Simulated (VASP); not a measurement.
A run of VASP 6.6.1 is set up as follows.

Contents of INCAR:

```
SYSTEM = LiCr2O4
PREC = Accurate ; ENCUT = 520
EDIFF = 1E-7 ; ISMEAR = -1
SIGMA = 0.05 ; LREAL = .False.
LASPH = .True. ; NELM = 120
ALGO = Normal ; ISIF = 2
LWAVE = .False. ; LCHARG = .False.
ISPIN = 2 ; MAGMOM = 3 3 0 0 0 0 0
LORBIT = 11 ; LMAXMIX = 4
GGA = PE ; NBANDS = 38
```

KPOINTS

```
Automatic mesh
0
Gamma
  6 9 6
  0 0 0
```

File POSCAR:

```
LiCr2O4
1.0
    4.7328273544      0.0000000000      0.0000000000
    0.0000000000      2.9797220000      0.0000000000
   -0.1010059637      0.0000000000      4.7513128066
Cr O Li
2 4 1
Direct
    0.0000000000      0.9889740000      0.0000000000
    0.5000000000      0.5110450000      0.5000000000
    0.6975370000      0.0025180000      0.3093430000
    0.3024630000      0.0025180000      0.6906570000
    0.1984360000      0.4975390000      0.2056120000
    0.8015640000      0.4975390000      0.7943880000
    0.0000000000      0.2498660000      0.5000000000
```

Potentials or basis: VASP PAW PBE potentials, release 64 (Cr_pv, O, Li_sv).

Run with:

```console
$ cat potpaw_PBE.64/Cr_pv/POTCAR potpaw_PBE.64/O/POTCAR potpaw_PBE.64/Li_sv/POTCAR > POTCAR
$ mpirun -np 1 vasp_std > vasp.out
```

(1) Estimate the largest force.

(2) What does it give for the site moments?

(3) What does it give for the net moment?

Answers

(1) 0.682 eV/Å.

(2) Cr +2.58, +2.38; O -0.03, -0.04; Li +0.00 μB.

(3) 5.00 μB per cell.

Caveat: only a ferromagnetic start was run, and an antiferromagnetic order may lie lower in energy.

Run time: the PBE single point behind this (7 atoms in its input) took 3.6 min (wall time) on one MPI rank of Intel Xeon 6975P-C (Granite Rapids). The host was shared, so the time is rough.
